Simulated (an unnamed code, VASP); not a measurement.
**Cross-check of HgSe (Tiemannite) between VASP and the unnamed code**

Wanted: the spread between two codes on one cell, functional and k mesh. The cell is taken from a series of runs on this material, whose earlier steps may have relaxed, scaled, displaced or heated it; both programs get it as it stands.

Method: plane waves, with VASP 6.6.1 beside it; single point at PBEsol with D3(BJ), in the unnamed code.

### 1. The starting structure

The structure is cubic, space group F-43m (No. 216). Conventional cell: a = 6.111 Å, b = 6.111 Å, c = 6.111 Å, α = 90.00°, β = 90.00°, γ = 90.00°. Hg has 4 Se at 2.65 Å nearest. Nearest to Se lie 4 Hg at 2.65 Å. Farther neighbours and most contacts between anions are not listed.

Coordinates:

```
Hg Se
1.0
     0.00000    3.05572    3.05572
     3.05572    0.00000    3.05572
     3.05572    3.05572    0.00000
Hg Se
1 1
Direct
  0.00000 0.00000 0.00000
  0.75000 0.75000 0.75000
```

### 2. VASP: single point, PBEsol with D3(BJ)

With cell and atoms fixed, the geometry can't cause a difference; cores, projectors, grids and the points listed under the comparison can.

Lines of VASP's logs that name or quote its potential files are left out.

INCAR

```
SYSTEM = HgSe
PREC = Accurate
ENCUT = 520
EDIFF = 1E-06
NELM = 100
ISMEAR = 1
SIGMA = 0.1
LREAL = .FALSE.
ALGO = Normal
GGA = PS
IVDW = 12
NBANDS = 19
LORBIT = 11
LWAVE = .FALSE.
LCHARG = .FALSE.
KPAR = 2
ISIF = 2
```

POSCAR

```
HgSe
1.0
    0.0000000000      3.0557197500      3.0557197500
    3.0557197500      0.0000000000      3.0557197500
    3.0557197500      3.0557197500      0.0000000000
Hg Se
1 1
Direct
    0.0000000000      0.0000000000      0.0000000000
    0.7500000000      0.7500000000      0.7500000000
```

KPOINTS

```
Automatic mesh
0
Gamma
8 8 8
0 0 0
```

PAW data sets: Hg_sv_GW and Se_GW (PBE family, release 64).

Launch:

```
$ mpirun -np 2 vasp_std
```

Numbers of over 12 decimals in the logs are rounded to 6 here.

What it wrote:

```text
[banner, memory and clock lines left out]
running    2 mpi-ranks, on    1 nodes
 distrk:  each k-point on    1 cores,    2 groups
 distr:  one band on    1 cores,    1 groups

 POSCAR found type information on POSCAR HgSe
 POSCAR found :  2 types and       2 ions
|                                                                             |
|               ----> ADVICE to this user running VASP <----                  |
|                                                                             |
|     You enforced a specific xc type in the INCAR file but a different       |
|     [... a line on the potential file left out ...]
|     I HOPE YOU KNOW WHAT YOU ARE DOING!                                     |
|                                                                             |

 LDA part: xc-table for (Slater+PW92), standard interpolation
 POSCAR, INCAR and KPOINTS ok, starting setup
 FFT: planning ... GRIDC
 FFT: planning ... GRID_SOFT
 FFT: planning ... GRID
 WAVECAR not read
 entering main loop
       N       E                     dE             d eps       ncg     rms          rms(c)
DAV:   1     0.336678360848E+03    0.33668E+03   -0.14485E+04  1220   0.158E+03
DAV:   2     0.313201284409E+02   -0.30536E+03   -0.28464E+03  1105   0.586E+02
DAV:   3    -0.393109438780E+01   -0.35251E+02   -0.34856E+02  1598   0.170E+02
DAV:   4    -0.512817181792E+01   -0.11971E+01   -0.11953E+01  1411   0.370E+01
DAV:   5    -0.516090084227E+01   -0.32729E-01   -0.32725E-01  1576   0.654E+00    0.289E+01
DAV:   6    -0.485318095146E+01    0.30772E+00   -0.68678E-01  1774   0.146E+01    0.205E+01
DAV:   7    -0.485658397245E+01   -0.34030E-02   -0.30409E-01  1520   0.448E+00    0.169E+00
DAV:   8    -0.484385794301E+01    0.12726E-01   -0.51905E-02  1725   0.302E+00    0.330E-01
DAV:   9    -0.484395773861E+01   -0.99796E-04   -0.63307E-03  1377   0.789E-01    0.261E-01
DAV:  10    -0.484394987022E+01    0.78684E-05   -0.31899E-04  1595   0.274E-01    0.137E-01
DAV:  11    -0.484394790474E+01    0.19655E-05   -0.33684E-05  1683   0.108E-01    0.332E-02
DAV:  12    -0.484394811574E+01   -0.21100E-06   -0.29448E-06  1194   0.130E-02
   1 F= -.54606800E+01 E0= -.54607263E+01  d E =0.138816E-03
```

From OUTCAR (step 2):

```text
ion  position               nearest neighbor table
   1  0.000  0.000  0.000-   2 2.65   2 2.65   2 2.65   2 2.65
   2  0.750  0.750  0.750-   1 2.65   1 2.65   1 2.65   1 2.65

  LATTYP: Found a face centered cubic cell.
 ALAT       =     6.1114395000

 Subroutine GETGRP returns: Found 24 space group operations
 (whereof 24 operations were pure point group operations)

The static configuration has the point symmetry T_d .

 Found     29 irreducible k-points:

   k-points           NKPTS =     29   k-points in BZ     NKDIM =     29   number of bands    NBANDS=     19

   dimension x,y,z NGX =    32 NGY =   32 NGZ =   32
   dimension x,y,z NGXF=    64 NGYF=   64 NGZF=   64

   ENCUT  =  520.0 eV  38.22 Ry    6.18 a.u.   8.04  8.04  8.04*2*pi/ulx,y,z

   NELECT =      26.0000    total number of electrons

 k-points in reciprocal lattice and weights: Automatic mesh
   0.00000000  0.00000000  0.00000000       0.002
   0.12500000  0.00000000  0.00000000       0.016
   0.25000000  0.00000000  0.00000000       0.016
   0.37500000  0.00000000  0.00000000       0.016
   0.50000000  0.00000000  0.00000000       0.008
   0.12500000  0.12500000  0.00000000       0.012
   0.25000000  0.12500000  0.00000000       0.047
   0.37500000  0.12500000  0.00000000       0.047
   0.50000000  0.12500000  0.00000000       0.047
[...]
-0.37500000  0.50000000  0.12500000       0.023
  -0.25000000  0.50000000  0.25000000       0.012

 average (electrostatic) potential at core
       1 -90.5938       2 -55.2309

 E-fermi :   2.8192

 k-point     1 :       0.0000    0.0000    0.0000
  band No.  band energies     occupation
    ...
     10      -3.5401      2.00000
     11       1.7553      2.00000
     12       2.8148      1.07321
     13       2.8148      1.07321
     14       2.8148      1.07321
     15       8.2590      0.00000
     16       8.2590      0.00000
     17       8.2590      0.00000
     18      11.0919      0.00000
     19      14.0677      0.00000

 k-point     2 :       0.1250    0.0000    0.0000
  band No.  band energies     occupation
    ...
      9      -3.5426      2.00000
     10      -3.5426      2.00000
     11       0.9107      2.00000
     12       2.6588      2.04580
     13       2.6588      2.04580
     14       3.3723     -0.00000
     15       7.8871      0.00000
     16       8.4727      0.00000
     17       8.4727      0.00000
     18      12.0957      0.00000
    ...

 k-point     3 :       0.2500    0.0000    0.0000
  band No.  band energies     occupation
    ...
      9      -3.5376      2.00000
     10      -3.5376      2.00000
     11      -0.4458      2.00000
     12       2.3105      2.00000
     13       2.3105      2.00000
     14       3.8042     -0.00000
     15       8.0620      0.00000
     16       8.8527      0.00000
     17       8.8527      0.00000
     18      12.1749      0.00000
    ...

 Edisp (eV)   -0.61673

  Total      -0.51395    -0.51395    -0.51395     0.00000     0.00000     0.00000
  in kB     -14.42974   -14.42974   -14.42974     0.00000     0.00000     0.00000
  external pressure =      -14.43 kB  Pullay stress =        0.00 kB

  energy-cutoff  :      520.00
  volume of cell :       57.07
      direct lattice vectors                 reciprocal lattice vectors
     0.000000000  3.055719750  3.055719750    -0.163627571  0.163627571  0.163627571
     3.055719750  0.000000000  3.055719750     0.163627571 -0.163627571  0.163627571
     3.055719750  3.055719750  0.000000000     0.163627571  0.163627571 -0.163627571

 POSITION                                       TOTAL-FORCE (eV/Angst)
 -----------------------------------------------------------------------------------
      0.00000      0.00000      0.00000        -0.000000     -0.000000     -0.000000
      4.58358      4.58358      4.58358         0.000000      0.000000      0.000000
 -----------------------------------------------------------------------------------
    total drift:                                0.000000      0.000000      0.000000

  FREE ENERGIE OF THE ION-ELECTRON SYSTEM (eV)
  ---------------------------------------------------
  free  energy   TOTEN  =        -5.4606800239 eV

  energy  without entropy=       -5.4608188401  energy(sigma->0) =       -5.46072630

 total charge
# of ion       s       p       d       f       tot
--------------------------------------------------
    1        2.492   6.421   8.909   0.011  17.833
    2        1.459   2.257   0.035   0.000   3.751
--------------------------------------------------
tot          3.951   8.678   8.944   0.011  21.584

[... 3 further parts left out ...]
```

The run ends at a pressure of -1.44 GPa.

### 3. The unnamed code: single point, PBEsol with D3(BJ)

The unnamed code runs on its default PAW (the set named soft_2) files.

The same cell, functional, mesh and smearing now go to the unnamed code, which takes its cutoff from its data sets.

input.yaml

```yaml
crystal:
  lattice:
    - [0.0, 3.05571975, 3.05571975]
    - [3.05571975, 0.0, 3.05571975]
    - [3.05571975, 3.05571975, 0.0]
  atoms:
    - { symbol: Hg, position: [0.0, 0.0, 0.0] }
    - { symbol: Se, position: [0.75, 0.75, 0.75] }
hamiltonian:
  xc: pbesol
  pseudopotentials: { kind: paw }
  dispersion: d3bj
kpoints:
  mp_grid: { grid: [8, 8, 8] }
scf:
  occupations: { method: methfessel_paxton, width: 0.1 }
  n_extra_bands: 4
output:
  forces: true
  stress: true
  eigenvalues: true
```

Launch:

```
$ dft run input.yaml --threads 2 --pin off --max-ram 4608MiB --backend cpu --events-out ev --progress --plain --runs-dir out
```

What it wrote:

```text
scf.n_extra_bands = 4 over 18 filled bands (N_el = 36.0): the run solves 22 bands
Engine: dft, x86_64-unknown-linux-gnu
Pseudopotentials: kind: paw
Pseudopotential: Hg, paw, valence charge 20, recommended cutoff 420 eV (normal), Hg.paw
Pseudopotential: Se, paw, valence charge 16, recommended cutoff 420 eV (normal), Se.paw
Functional definition: PBEsol
  exchange = pbesol_x
  correlation = pbesol_c
Crystal: 2 atoms, lattice volume = 57.065 Å³
Basis set: ecut = 420 eV, 1139 PW (Γ), exchange–correlation on 60×60×60 points (8 copies of the dense FFT grid, shifted against one another)
Bands: 22, of which v1, the nominal top of the filled ones, is band 18 counted from 1 (17 counted from 0)
Symmetry: 24 space group operations
Space group: F-43m (ITA 216), of the structure as read, at distance tolerance 3.8e-5 Å
k-points: 29 of 512 (time reversal used)
Non-local potential: Hg, projectors of the file, l = 0: 3, l = 1: 2, l = 2: 2, l = 3: 1
Non-local potential: Se, projectors of the file, l = 0: 2, l = 1: 2, l = 2: 3, l = 3: 1
PAW form: soft (Blöchl's): semilocal exchange-correlation on the pseudo side does not see the compensation charge
PAW frozen core: Hg, regenerated for the run's functional, and the local potential with it (the file was generated under x = pbe(κ = 0.804, μ = 0.219515), c = pbe(β = 0.066725))
PAW frozen core: Se, regenerated for the run's functional, and the local potential with it (the file was generated under x = pbe(κ = 0.804, μ = 0.219515), c = pbe(β = 0.066725))
PAW one-centre angular grid: Hg, 590 points (default); XC on 64 Gauss nodes
PAW one-centre angular grid: Se, 590 points (default); XC on 64 Gauss nodes
Initial density: superposition of atomic densities (neutral atoms: chi_scale 0, normalization atom), corrected by the library's trained network
Initial wavefunctions: pseudopotential atomic-orbital guess
Functional: x = pbesol(κ = 0.804, μ = 0.123457), c = pbesol(β = 0.046)
SCF iter   1: F=—  HF=-19093.246601 eV  |F-HF|=—  |Δ(HF+E_count)|=         —  Δρ=3.37e-3  dr2=1.03e-2  ethr=1.77e-3  ⟨swp⟩=5.6  Hψ=2709  notcnv=0
preconditioner: auto → none  [insulator: Δε(μ)=0.545 eV  Ē_g=11.150 eV  σ=0.100 eV  W_gap=0.54  n_scr=14 (ndim 8)  ℏωp=20.9 eV  f_vac=0.199  D(μ)=0.07/eV (n_scr^D=0)  ε∞_Penn≈4.5]
SCF iter   2: F=—  HF=-19093.244464 eV  |F-HF|=—  |Δ(HF+E_count)|=   2.14e-3  S|Δr|=    0.00e0  Δρ=1.04e-3  dr2=3.99e-4  ethr=2.87e-5  ⟨swp⟩=2.0  Hψ=1223  notcnv=0
SCF iter   3: F=—  HF=-19093.244533 eV  |F-HF|=—  |Δ(HF+E_count)|=   6.88e-5  S|Δr|=    0.00e0  Δρ=5.17e-4  dr2=1.07e-4  ethr=1.11e-6  ⟨swp⟩=2.0  Hψ=1045  notcnv=0
SCF iter   4: F=—  HF=-19093.244593 eV  |F-HF|=—  |Δ(HF+E_count)|=   5.97e-5  S|Δr|=    0.00e0  Δρ=1.82e-4  dr2=1.83e-5  ethr=2.98e-7  ⟨swp⟩=2.0  Hψ=897  notcnv=0
SCF iter   5: F=—  HF=-19093.244592 eV  |F-HF|=—  |Δ(HF+E_count)|=   6.94e-7  S|Δr|=    0.00e0  Δρ=2.92e-5  dr2=3.99e-7  ethr=5.10e-8  ⟨swp⟩=2.0  Hψ=871  notcnv=0
SCF iter   6: F=-19093.244593 eV  HF=-19093.244593 eV  |F-HF|=4.99e-8  |Δ(HF+E_count)|=   4.81e-7  S|Δr|=    0.00e0  Δρ=9.02e-6  dr2=2.17e-8  ethr=2.78e-10  ⟨swp⟩=5.8  Hψ=2820  notcnv=0
SCF 1 converged in 6 iterations: F = -19093.244593 eV  dr2 = 2.17e-8
  greatest PAW one-centre occupation: 1.000 electrons in one spin orbital (limit 2), on the Hg atom at site 0 (counted from 0), in its partial waves of l = 0
SCF converged after 6 iterations
Stability not checked: this state was not tested for a lower state beside it, because cold or Methfessel-Paxton smearing, or corrected tetrahedra, fill the levels in a way that the test cannot read (fill_not_monotonic; see scf.lower_state_search)
Free energy (F): -19093.244593 eV
Harris-Foulkes:  -19093.244593 eV  (|F-HF|=4.99e-8)
Internal energy: -19093.244732 eV  (E = F + TS)
E sigma→0 (E₀):  -19093.244628 eV
Entropy (-TS):   0.000139 eV (0.070 meV/atom)
Fermi energy:    8.488275 eV
Step filling:    the computed levels leave a gap of 0.0000 eV = 0.0 smearing widths at the electron count; against every level under it full and every level over it empty, smearing changes F+E_penalty+E_count by -0.106 meV and its σ→0 estimate by -0.141 meV
--- Per-component energies (eV) ---
  E_band       = -883.045936
  E_kinetic    = 721.448462
  E_local      = -5819.029166  (includes V_loc(G=0)·N_el)
  E_nonlocal   = -515.561572
  E_hartree    = 2657.145926
  E_xc         = -321.502792
  E_vxc        = -358.784280  (∫ρ·V_xc dr)
  E_paw        = -11668.520693  (= ΣΔE_a)
  E_vpaw       = -225.413680  (= ΣTr[D̂ρ^β])
  E_aug_tail   = 0.000309  (compensation charges beyond the density's cutoff)
  E_ewald      = -4147.945403
  E_disp       = -0.616905  (pairwise vdW)
  E_core_change = 1.337102  (= ΣΔE_core)
  E_smearing   = 0.000139  (= −TS)
  E_closure    = -0.000000  (closes the sum)
  Σ components = -19093.244593   (vs F -19093.244593, Δ=0.00e0)
--- Forces (eV/Å), atoms counted from 1 ---
  atom   1  Hg    -0.00000000     0.00000000    -0.00000000
  atom   2  Se     0.00000000    -0.00000000     0.00000000
  max |Σ_I F_I| component: 3.70e-17 eV/Å
--- Stress (GPa, compression-positive) ---
       -1.160255      -0.000000      -0.000000
        0.000000      -1.160255       0.000000
       -0.000000       0.000000      -1.160255
  P = ⅓ Tr σ = -1.1603 GPa (-11.603 kbar)
--- Band table (eV; the first three rows and the last of 29) ---
  k-point 0: bands = [... 14 lower, 2.1275, 7.4378, 8.4840, 8.4840, 8.4840, 13.9310, 13.9310, 13.9310]
  k-point 1: bands = [... 14 lower, 2.1252, 6.5881, 8.3280, 8.3280, 9.0472, 13.5609, 14.1449, 14.1449]
  k-point 2: bands = [... 14 lower, 2.1302, 5.2294, 7.9797, 7.9797, 9.4827, 13.7356, 14.5256, 14.5256]
  k-point 28: bands = [... 14 lower, 2.7214, 3.2350, 5.7837, 6.0949, 12.0336, 13.5239, 14.4635, 15.8207]
```

Run time: 1.4 s. Hardware: 2 threads of Intel Xeon 6975P-C (Granite Rapids), shared host; peak memory 0.38 GiB.

The column dr2 measures how far the density is from self-consistency, as an energy; F and HF (Harris–Foulkes) agree once it is small.

The run ends at a pressure of -1.16 GPa.

### 4. Comparison

Known differences besides the potentials themselves: the data sets hold 36 valence electrons in the unnamed code (default PAW (the set named soft_2) files) and 26 in VASP; the cutoff is 420 eV in the unnamed code and 520 eV in VASP; the unnamed code makes its cores anew for this functional, VASP keeps those of its PBE data sets; VASP leaves aspherical gradient terms in its spheres out (LASPH is not set), the unnamed code keeps them. Total energies have different zeros and are not compared.

Compared:

| quantity | unnamed code | VASP | difference |
| --- | --- | --- | --- |
| pressure (GPa) | -1.16 | -1.44 | +0.28 |

### 5. Outcome

```json
{
  "difference in pressure (single point, PBEsol with D3(BJ))": "0.28 GPa"
}
```

The difference in pressure is 0.28 GPa (single point, PBEsol with D3(BJ)), within the 1 GPa picked in this series as the mark of a large difference. How closely two codes agree says nothing of how well the functional describes the real material.

[Lines on the potential files, build, host, timing and source positions are cut from VASP's logs without a mark.]

[Logs are printed without paths, hosts, clocks, repeated set-up lines and the standing remarks that a program may print on its own settings, such as how far it seeks lower states.]

[Hosts, paths, dates, database ids (printed as entryN), source tags and the programs' standing remarks are cut or masked in the printed files.]
